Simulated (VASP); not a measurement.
Wanted: the native input for a VASP 6.6.1 run.

```yaml
Task: single point
Functional: PBE
Potentials_or_basis: VASP PAW PBE potentials, release 64 (Bi_d, F)
Cutoff: 520 eV
k_mesh: 8 × 8 × 8
Occupations: fermi-dirac, width 0.05 eV
Spin: no spin polarisation
Further_INCAR_settings: ALGO = Normal; EDIFF = 1e-07; NBANDS = 26
```

The structure of BiF3 lies in POSCAR:

```
BiF3
1.0
    0.0000000000      2.8824910000      2.8824910000
    2.8824910000      0.0000000000      2.8824910000
    2.8824910000      2.8824910000      0.0000000000
Bi F
1 3
Direct
   -0.0082190000      0.0016870000      0.0046050000
    0.7545340000      0.7485180000      0.7432230000
    0.4989920000      0.4886420000      0.5165850000
    0.2464220000      0.2574810000      0.2343610000
```

The cell comes from a database or a generator and needn't be the stable form of this composition.

The cell isn't the ideal one: atoms moved at random, drawn with an rms of 0.05 Å.

The input as run:

INCAR

```
SYSTEM = BiF3
PREC = Accurate
ENCUT = 520
EDIFF = 1E-7
ISMEAR = -1
SIGMA = 0.05
LREAL = .FALSE.
LASPH = .TRUE.
NELM = 60
ALGO = Normal
ISIF = 2
LWAVE = .FALSE.
LCHARG = .FALSE.
GGA = PE
NBANDS = 26
```

KPOINTS

```
Automatic mesh
0
G
  8 8 8
  0 0 0
```

Potentials or basis: VASP PAW PBE potentials, release 64 (Bi_d, F).

Run with:

```bash
$ cat potpaw_PBE.64/Bi_d/POTCAR potpaw_PBE.64/F/POTCAR > POTCAR
$ mpirun -np 1 vasp_std > vasp.out
```

Results of the run:

```json
{"Pressure": "1.5 GPa", "Largest force": "0.501 eV/Å", "Band gap on the k mesh": "4.07 eV, indirect (least direct gap 4.22 eV)"}
```

Caveat: spin-orbit coupling is left out, which as a rule narrows the gap of such compounds by several tenths of an eV.

Wall time 11 min on 1 thread of AMD EPYC 7571, with other jobs on the host, peak memory 0.34 GiB.
